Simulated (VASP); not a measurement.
**MnO2 (Pyrolusite): structure and properties in VASP**

What structure and properties does PBEsol + D3(BJ) + U give MnO2 (Pyrolusite), and how near are they to the measured ones? The steps: magnetic order: ferromagnetic, magnetic order: antiferromagnetic within the cell, magnetic order: antiferromagnetic, q = (0, 0, 1/2), magnetic order: antiferromagnetic, q = (1/2, 1/2, 1/2), magnetic order: antiferromagnetic, q = (1/2, 1/2, 0), the orders side by side, relaxing cell and atoms (PBEsol + D3(BJ) + U), density, ELF and potential (PBEsol + D3(BJ) + U), band structure (PBEsol + D3(BJ) + U), total and projected DOS (PBEsol + D3(BJ) + U) and independent-particle dielectric function (PBEsol + D3(BJ) + U). The start is a cell from a database of measured crystal structures.

Method: PBEsol with D3(BJ), DFT+U (Mn d 5 eV), spin-polarised from a ferromagnetic start; plane waves and PAW (Mn_pv, O), in the first sound run; inputs show where later runs differ, in VASP 6.6.1.

**Measured values to reproduce.**

“Micromotors of MnO2 for the Recovery of Microplastics” (2024, pmc:10821339) reports for MnO2, beta-MnO2 (pyrolusite, rutile type), tetragonal, by powder XRD, Rietveld refinement (hydrothermal synthesis at 210 C, prismatic crystals 2-3 um long): lattice constant a (a = b, tetragonal cell) 4.4001 ± 0.0001 Å; lattice constant c (c, tetragonal cell) 2.8739 ± 0.0001 Å [identical c value is printed for the alpha-MnO2 sample, so a copying error in one of them …].

For MnO2, rutile (bulk crystal), “Local electronic structure of dilute hydrogen in beta-MnO2” (2024, arxiv:2401.02109) quotes earlier work: moment of Mn (ordered Mn moment in helical phase) 2.34 μB [Earlier experimental value quoted in discussion; measurement temperature and sample not …].

Most raw output is cut from this account.

### Step 1. Starting point

The structure is tetragonal, space group P4_2/mnm (No. 136). Conventional cell: a = 4.398 Å, b = 4.398 Å, c = 2.873 Å, α = 90.00°, β = 90.00°, γ = 90.00°. Mn has 6 O at 1.88 to 1.90 Å nearest. Nearest to O lie 3 Mn at 1.88 to 1.90 Å. Farther neighbours and most contacts between anions are not listed.

### Step 2. Magnetic order: ferromagnetic

The properties of a magnet depend on its order, so a few collinear patterns are compared first on the cell as listed, beginning with all moments parallel. PBEsol restores the gradient expansion of exchange and is tuned for the cells of solids. A dispersion term adds the long-range attraction that semilocal functionals lack. D3 with Becke-Johnson damping keeps a finite attraction at short range. A Hubbard U penalises fractional filling of the localised shell, which semilocal functionals favour.

Contents of INCAR:

```
SYSTEM = MnO2
PREC = Accurate
ENCUT = 520
EDIFF = 1E-06
NELM = 100
ISMEAR = 0
SIGMA = 0.05
LREAL = .FALSE.
ALGO = Normal
GGA = PS
IVDW = 12
NBANDS = 39
ISPIN = 2
MAGMOM = 4 4 0 0 0 0
LDAU = .TRUE.
LDAUTYPE = 2
LDAUL = 2 -1
LDAUU = 5 0
LDAUJ = 0 0
LDAUPRINT = 1
LASPH = .TRUE.
LMAXMIX = 4
LORBIT = 11
LWAVE = .FALSE.
LCHARG = .FALSE.
KPAR = 8
ISIF = 2
```

Contents of POSCAR:

```
MnO2
1.0
    4.3983000000      0.0000000000      0.0000000000
    0.0000000000      4.3983000000      0.0000000000
    0.0000000000      0.0000000000      2.8730000000
Mn O
2 4
Direct
    0.0000000000      0.0000000000      0.0000000000
    0.5000000000      0.5000000000      0.5000000000
    0.3051500000      0.3051500000      0.0000000000
    0.1948500000      0.8051500000      0.5000000000
    0.6948500000      0.6948500000      0.0000000000
    0.8051500000      0.1948500000      0.5000000000
```

Contents of KPOINTS:

```
Automatic mesh
0
Gamma
5 5 8
0 0 0
```

The projector-augmented-wave data sets are Mn_pv and O (PBE family, release 64).

Started as:

```
$ mpirun -np 8 vasp_std
```

Wall time 11 s (8 MPI ranks of Intel Xeon 6975P-C (Granite Rapids), shared host); peak memory 2.3 GiB.

The k-mesh is coarse for a metal. The PAW data sets were made with PBE, which is usual practice but a small mismatch for other functionals. At this level the cell is under a pressure of 3.1 GPa, so at these settings it is away from equilibrium.

Numbers from this step:

| Property | Result |
| --- | --- |
| SCF cycles | 17 |
| electrons | 50 |
| bands | 39 |
| irreducible k-points | 30 |
| symmetry operations | 16 |
| free energy (TOTEN) | -44.22 eV |
| energy at zero smearing | -44.22 eV |
| Fermi energy | 4.896 eV |
| pressure | 3.104 GPa |
| moment of the cell, from the last line of the log | 6.043 μB |
| metallic | yes |

Spin moment in the PAW sphere by atom:

| atom | spin moment in the PAW sphere (μB) |
| --- | --- |
| Mn1 | 3.13 |
| Mn2 | 3.13 |
| O3 | -0.08 |
| O4 | -0.08 |
| O5 | -0.08 |
| O6 | -0.08 |

The run ends ferromagnetic with a largest moment of 3.13 μB, and the mesh shows no gap.

### Step 3. Magnetic order: antiferromagnetic within the cell

This step: PBEsol with D3(BJ), DFT+U (Mn d 5 eV), spin-polarised from an antiferromagnetic start; plane waves and PAW (Mn_pv, O) (VASP 6.6.1).

Next, a pattern with opposite moments.

Changes to INCAR since step 2:

```diff
@@ -11,5 +11,5 @@
 IVDW = 12
-NBANDS = 39
+NBANDS = 34
 ISPIN = 2
-MAGMOM = 4 4 0 0 0 0
+MAGMOM = 4 -4 0 0 0 0
 LDAU = .TRUE.
```

POSCAR is that of step 2.

KPOINTS is that of step 2.

Started as:

```
$ mpirun -np 8 vasp_std
```

Run time: 9.2 s. Hardware: 8 MPI ranks; peak memory 2.2 GiB.

The gap is read on the k-mesh alone, so it is an upper bound where the band edges lie off the mesh.

A gap read on the k-mesh alone can miss the band edges.

Numbers from this step:

```yaml
scf_cycles: 16
bands: 34
free_energy_toten: -44.24 eV
fermi_energy: 5.162 eV
pressure: 0.9659 GPa
metallic: no
valence_top_at_k: 0, 0, 0
conduction_bottom_at_k: 0, 0, 0
least_direct_gap_at_k: 0, 0, 0
gap_on_the_k_mesh: 0.2241 eV
least_direct_gap_on_the_k_mesh: 0.2241 eV
```

Spin moment in the PAW sphere by atom:

| atom | spin moment in the PAW sphere (μB) |
| --- | --- |
| Mn1 | 3.03 |
| Mn2 | -3.03 |
| O3 | 0.00 |
| O4 | 0.00 |
| O5 | 0.00 |
| O6 | 0.00 |

The energy lies -4.1 meV an atom from the first pattern. The run ends antiferromagnetic with a largest moment of 3.03 μB, and the mesh shows a gap of 0.22 eV.

### Step 4. Magnetic order: antiferromagnetic, q = (0, 0, 1/2)

System of this step: MnO2 (Pyrolusite). It takes space group P4_2/mnm (No. 136, tetragonal). The conventional cell has a = 4.398 Å, b = 4.398 Å, c = 2.873 Å, α = 90.00°, β = 90.00°, γ = 90.00°. Nearest to Mn lie 6 O at 1.88 to 1.90 Å. Nearest to O lie 3 Mn at 1.88 to 1.90 Å. Farther neighbours and most contacts between anions are not listed.

Next, a pattern with opposite moments, which needs a doubled cell; q is given in the reciprocal vectors of the primitive cell.

Changes to INCAR since step 3:

```diff
@@ -11,5 +11,5 @@
 IVDW = 12
-NBANDS = 34
+NBANDS = 68
 ISPIN = 2
-MAGMOM = 4 -4 0 0 0 0
+MAGMOM = 4 -4 4 -4 0 0 0 0 0 0 0 0
 LDAU = .TRUE.
```

Contents of POSCAR:

```
MnO2
1.0
    4.3983000000      0.0000000000      0.0000000000
    0.0000000000      4.3983000000      0.0000000000
    0.0000000000      0.0000000000      5.7460000000
Mn O
4 8
Direct
    0.0000000000      0.0000000000      0.0000000000
    0.0000000000      0.0000000000      0.5000000000
    0.5000000000      0.5000000000      0.2500000000
    0.5000000000      0.5000000000      0.7500000000
    0.3051500000      0.3051500000      0.0000000000
    0.3051500000      0.3051500000      0.5000000000
    0.1948500000      0.8051500000      0.2500000000
    0.1948500000      0.8051500000      0.7500000000
    0.6948500000      0.6948500000      0.0000000000
    0.6948500000      0.6948500000      0.5000000000
    0.8051500000      0.1948500000      0.2500000000
    0.8051500000      0.1948500000      0.7500000000
```

Contents of KPOINTS:

```
Automatic mesh
0
Gamma
5 5 4
0 0 0
```

Started as:

```
$ mpirun -np 8 vasp_std
```

Wall time 30 s (8 MPI ranks); peak memory 3.2 GiB; 3.8 min of CPU time.

This step gave:

```yaml
scf_cycles: 17
electrons: 100
bands: 68
irreducible_k_points: 18
symmetry_operations: 8
free_energy_toten: -88.4494 eV
fermi_energy: 5.205 eV
pressure: 1.159 GPa
gap_on_the_k_mesh: 0.3075 eV
least_direct_gap_on_the_k_mesh: 0.3075 eV
```

Spin moment in the PAW sphere by atom:

| atom | spin moment in the PAW sphere (μB) |
| --- | --- |
| Mn1 | 3.02 |
| Mn2 | -3.02 |
| Mn3 | 3.02 |
| Mn4 | -3.02 |
| O5 | -0.02 |
| O6 | 0.02 |
| O7 | -0.02 |
| O8 | 0.02 |
| O9 | -0.02 |
| O10 | 0.02 |
| O11 | -0.02 |
| O12 | 0.02 |

The energy lies -1.3 meV an atom from the first pattern. The run ends antiferromagnetic with a largest moment of 3.02 μB, and the mesh shows a gap of 0.31 eV.

### Step 5. Magnetic order: antiferromagnetic, q = (1/2, 1/2, 1/2)

INCAR is that of step 4.

Contents of POSCAR:

```
MnO2
1.0
   -4.3983000000      0.0000000000     -2.8730000000
    0.0000000000     -4.3983000000      2.8730000000
   -4.3983000000      0.0000000000      2.8730000000
Mn O
4 8
Direct
    0.0000000000      0.0000000000      0.0000000000
    0.5000000000      0.0000000000      0.5000000000
    0.2500000000      0.5000000000      0.2500000000
    0.7500000000      0.5000000000      0.7500000000
    0.6948500000      0.6948500000      0.0000000000
    0.1948500000      0.6948500000      0.5000000000
    0.2500000000      0.1948500000      0.5551500000
    0.7500000000      0.1948500000      0.0551500000
    0.3051500000      0.3051500000      0.0000000000
    0.8051500000      0.3051500000      0.5000000000
    0.2500000000      0.8051500000      0.9448500000
    0.7500000000      0.8051500000      0.4448500000
```

Contents of KPOINTS:

```
Automatic mesh
0
Gamma
5 5 5
0 0 0
```

Started as:

```
$ mpirun -np 8 vasp_std
```

It took 30 s on 8 MPI ranks; peak memory 3.2 GiB; 3.9 min of CPU time.

Numbers from this step:

- SCF cycles: 16
- free energy (TOTEN): -88.4483 eV
- Fermi energy: 5.290 eV
- pressure: 1.180 GPa
- gap on the k-mesh: 0.5433 eV
- least direct gap on the k-mesh: 0.5433 eV

Force by atom:

| atom | x (eV/Å) | y (eV/Å) | z (eV/Å) | size |
| --- | --- | --- | --- | --- |
| Mn1 | 0.000 | 0.000 | 0.216 | 0.216 |
| Mn2 | 0.000 | 0.000 | 0.216 | 0.216 |
| Mn3 | 0.000 | 0.000 | 0.216 | 0.216 |
| Mn4 | 0.000 | 0.000 | 0.216 | 0.216 |
| O5 | -0.017 | -0.017 | -0.108 | 0.111 |
| O6 | -0.017 | -0.017 | -0.108 | 0.111 |
| O7 | 0.017 | -0.017 | -0.108 | 0.111 |
| O8 | 0.017 | -0.017 | -0.108 | 0.111 |
| O9 | 0.017 | 0.017 | -0.108 | 0.111 |
| O10 | 0.017 | 0.017 | -0.108 | 0.111 |
| O11 | -0.017 | 0.017 | -0.108 | 0.111 |
| O12 | -0.017 | 0.017 | -0.108 | 0.111 |

The energy lies -1.2 meV an atom from the first pattern. The run ends antiferromagnetic with a largest moment of 3.02 μB, and the mesh shows a gap of 0.54 eV.

### Step 6. Magnetic order: antiferromagnetic, q = (1/2, 1/2, 0)

INCAR is that of step 5.

Contents of POSCAR:

```
MnO2
1.0
    8.7966000000      0.0000000000      0.0000000000
    4.3983000000      4.3983000000      0.0000000000
    0.0000000000      0.0000000000      2.8730000000
Mn O
4 8
Direct
    0.0000000000      0.0000000000      0.0000000000
    0.5000000000      0.0000000000      0.0000000000
    0.0000000000      0.5000000000      0.5000000000
    0.5000000000      0.5000000000      0.5000000000
    0.0000000000      0.3051500000      0.0000000000
    0.5000000000      0.3051500000      0.0000000000
    0.6948500000      0.8051500000      0.5000000000
    0.1948500000      0.8051500000      0.5000000000
    0.0000000000      0.6948500000      0.0000000000
    0.5000000000      0.6948500000      0.0000000000
    0.3051500000      0.1948500000      0.5000000000
    0.8051500000      0.1948500000      0.5000000000
```

Contents of KPOINTS:

```
Automatic mesh
0
Gamma
5 5 8
0 0 0
```

Started as:

```
$ mpirun -np 8 vasp_std
```

It took 74 s on 8 MPI ranks; peak memory 5.1 GiB; 9.8 min of CPU time.

The gap is under twice the smearing width, so the edge states are partly filled and the run can't tell a small gap from a semimetal.

Numbers from this step:

```
SCF cycles                     : 18
irreducible k-points           : 45
free energy (TOTEN)            : -88.4624 eV
energy at zero smearing        : -88.4618 eV
Fermi energy                   : 4.987 eV
pressure                       : 1.711 GPa
valence top at k               : 0.2, 0.2, 0
conduction bottom at k         : 0.4, 0.4, 0.5
gap on the k-mesh              : 0.02780 eV
least direct gap on the k-mesh : 0.2040 eV
```

Spin moment in the PAW sphere by atom:

| atom | spin moment in the PAW sphere (μB) |
| --- | --- |
| Mn1 | 3.08 |
| Mn2 | -3.08 |
| Mn3 | 3.05 |
| Mn4 | -3.05 |
| O5 | -0.06 |
| O6 | 0.06 |
| O7 | 0.02 |
| O8 | -0.02 |
| O9 | -0.06 |
| O10 | 0.06 |
| O11 | 0.02 |
| O12 | -0.02 |

Force by atom:

| atom | x (eV/Å) | y (eV/Å) | z (eV/Å) | size |
| --- | --- | --- | --- | --- |
| Mn1 | 0.000 | 0.000 | 0.000 | 0.000 |
| Mn2 | 0.000 | 0.000 | 0.000 | 0.000 |
| Mn3 | 0.000 | 0.000 | 0.000 | 0.000 |
| Mn4 | 0.000 | 0.000 | 0.000 | 0.000 |
| O5 | 0.004 | 0.004 | 0.000 | 0.005 |
| O6 | 0.004 | 0.004 | 0.000 | 0.005 |
| O7 | 0.073 | -0.073 | 0.000 | 0.103 |
| O8 | 0.073 | -0.073 | 0.000 | 0.103 |
| O9 | -0.004 | -0.004 | 0.000 | 0.005 |
| O10 | -0.004 | -0.004 | 0.000 | 0.005 |
| O11 | -0.073 | 0.073 | 0.000 | 0.103 |
| O12 | -0.073 | 0.073 | 0.000 | 0.103 |

The energy lies -2.3 meV an atom from the first pattern. The run ends antiferromagnetic with a largest moment of 3.08 μB, and the mesh shows a gap of 0.03 eV.

### Step 7. The orders side by side

This step: collinear orders at PBEsol, DFT+U (Mn d 5 eV); plane waves and PAW (VASP 6.6.1).

No new run; the numbers come from the runs before.

Patterns, by row:

| start | atoms | energy less that of the first (meV/atom) | largest site moment (μB) | end state |
| --- | --- | --- | --- | --- |
| ferromagnetic | 6 | 0 | 3.13 | ferromagnetic |
| antiferromagnetic within the cell | 6 | -4.1 | 3.03 | antiferromagnetic |
| antiferromagnetic, q = (0, 0, 1/2) | 12 | -1.3 | 3.02 | antiferromagnetic |
| antiferromagnetic, q = (1/2, 1/2, 1/2) | 12 | -1.2 | 3.02 | antiferromagnetic |
| antiferromagnetic, q = (1/2, 1/2, 0) | 12 | -2.3 | 3.08 | antiferromagnetic |

The session goes on in the lowest magnetic state found: antiferromagnetic. The next one lies 1.8 meV an atom higher. Differences this small don't decide the order on unrelaxed cells.

### Step 8. Relaxing cell and atoms (PBEsol + D3(BJ) + U)

This step: PBEsol with D3(BJ), DFT+U (Mn d 5 eV), spin-polarised from an antiferromagnetic start; plane waves and PAW (Mn_pv, O) (VASP 6.6.1).

System of this step: MnO2 (Pyrolusite). The structure is tetragonal, space group P4_2/mnm (No. 136). Conventional cell: a = 4.398 Å, b = 4.398 Å, c = 2.873 Å, α = 90.00°, β = 90.00°, γ = 90.00°. Nearest to Mn lie 6 O at 1.88 to 1.90 Å. Nearest to O lie 3 Mn at 1.88 to 1.90 Å. Farther neighbours and most contacts between anions are not listed.

Properties are meant for the cell that this level of theory prefers, so cell and atoms are relaxed first (ISIF = 3) until forces and stress are small; EDIFFG sets the threshold.

Changes to INCAR since step 6:

```diff
@@ -11,5 +11,5 @@
 IVDW = 12
-NBANDS = 68
+NBANDS = 34
 ISPIN = 2
-MAGMOM = 4 -4 4 -4 0 0 0 0 0 0 0 0
+MAGMOM = 3.03 -3.03 -0 0 -0 0
 LDAU = .TRUE.
@@ -26,2 +26,5 @@
 KPAR = 8
-ISIF = 2
+IBRION = 2
+NSW = 60
+ISIF = 3
+EDIFFG = -0.01
```

Contents of POSCAR:

```
MnO2
1.0
    4.3983000000      0.0000000000      0.0000000000
    0.0000000000      4.3983000000      0.0000000000
    0.0000000000      0.0000000000      2.8730000000
Mn O
2 4
Direct
    0.0000000000      0.0000000000      0.0000000000
    0.5000000000      0.5000000000      0.5000000000
    0.3051500000      0.3051500000      0.0000000000
    0.1948500000      0.8051500000      0.5000000000
    0.6948500000      0.6948500000      0.0000000000
    0.8051500000      0.1948500000      0.5000000000
```

Contents of KPOINTS:

```
Automatic mesh
0
Gamma
5 5 7
0 0 0
```

Started as:

```
$ mpirun -np 8 vasp_std
```

Run time: 32 s. Hardware: 8 MPI ranks; peak memory 2.3 GiB; 4.1 min of CPU time.

The magnetic order is the lowest of the few collinear ones that converged above; longer or canted patterns were not tried. The run keeps the 16 symmetry operations of its start, so it cannot find a distortion of lower symmetry.

Relaxation path:

| step | energy less that of the first step (eV) | largest force (eV/Å) | pressure (GPa) | volume (Å³) |
| --- | --- | --- | --- | --- |
| 1 | 0.0000 | 0.0512 | 1.02 | 55.58 |
| 2 | -0.0047 | 0.1475 | -1.48 | 56.05 |
| 3 | -0.0056 | 0.0904 | -0.79 | 55.91 |
| 4 | -0.0075 | 0.0259 | 0.23 | 55.68 |
| 5 | -0.0075 | 0.0287 | 0.07 | 55.69 |
| 6 | -0.0075 | 0.0275 | 0.14 | 55.69 |
| 7 | -0.0076 | 0.0070 | 0.00 | 55.74 |

| conventional cell, symmetrised | before | after | change |
| --- | --- | --- | --- |
| a (Å) | 4.398 | 4.381 | -0.4 % |
| b (Å) | 4.398 | 4.381 | -0.4 % |
| c (Å) | 2.873 | 2.904 | +1.1 % |
| volume (Å³/atom) | 9.26 | 9.29 | +0.3 % |

Final coordinates:

```cif
data_structure
_symmetry_space_group_name_H-M 'P 1'
_symmetry_Int_Tables_number 1
_cell_length_a 4.3814
_cell_length_b 4.3814
_cell_length_c 2.9036
_cell_angle_alpha 90.000
_cell_angle_beta 90.000
_cell_angle_gamma 90.000
_cell_volume 55.74
loop_
_atom_site_label
_atom_site_type_symbol
_atom_site_fract_x
_atom_site_fract_y
_atom_site_fract_z
_atom_site_occupancy
Mn1 Mn 0.00000 0.00000 0.00000 1
Mn2 Mn 0.50000 0.50000 0.50000 1
O3 O 0.30563 0.30563 0.00000 1
O4 O 0.19437 0.80563 0.50000 1
O5 O 0.69437 0.69437 0.00000 1
O6 O 0.80563 0.19437 0.50000 1
```

This step gave:

* electrons: 50
* bands: 34
* irreducible k-points: 24
* symmetry operations: 16
* free energy (TOTEN): -44.25 eV
* Fermi energy: 5.143 eV
* pressure: 0.001714 GPa
* valence top at k: 0, 0, 0
* conduction bottom at k: 0, 0, 0
* SCF cycles over all ionic steps: 58
* gap on the k-mesh: 0.2547 eV
* least direct gap on the k-mesh: 0.2547 eV

Spin moment in the PAW sphere by atom:

| atom | spin moment in the PAW sphere (μB) |
| --- | --- |
| Mn1 | 3.04 |
| Mn2 | -3.04 |
| O3 | 0.01 |
| O4 | -0.01 |
| O5 | 0.01 |
| O6 | -0.01 |

It ends with a largest force of 0.007 eV/Å and a pressure of 0.00 GPa.

[end of part 1 of 2]

[Lines on the potential files, build, host, timing and source positions are cut from VASP's logs without a mark.]

[Logs are printed without paths, hosts, clocks, repeated set-up lines and the standing remarks that a program may print on its own settings, such as how far it seeks lower states.]

[Hosts, paths, dates, database ids (printed as entryN), source tags and the programs' standing remarks are cut or masked in the printed files.]

[A measured line is paired with the nearest computed mode of its activity, which favours agreement.]

[In band tables of VASP the shares of atoms and orbitals are scaled to a sum of 1 inside the atoms' spheres.]
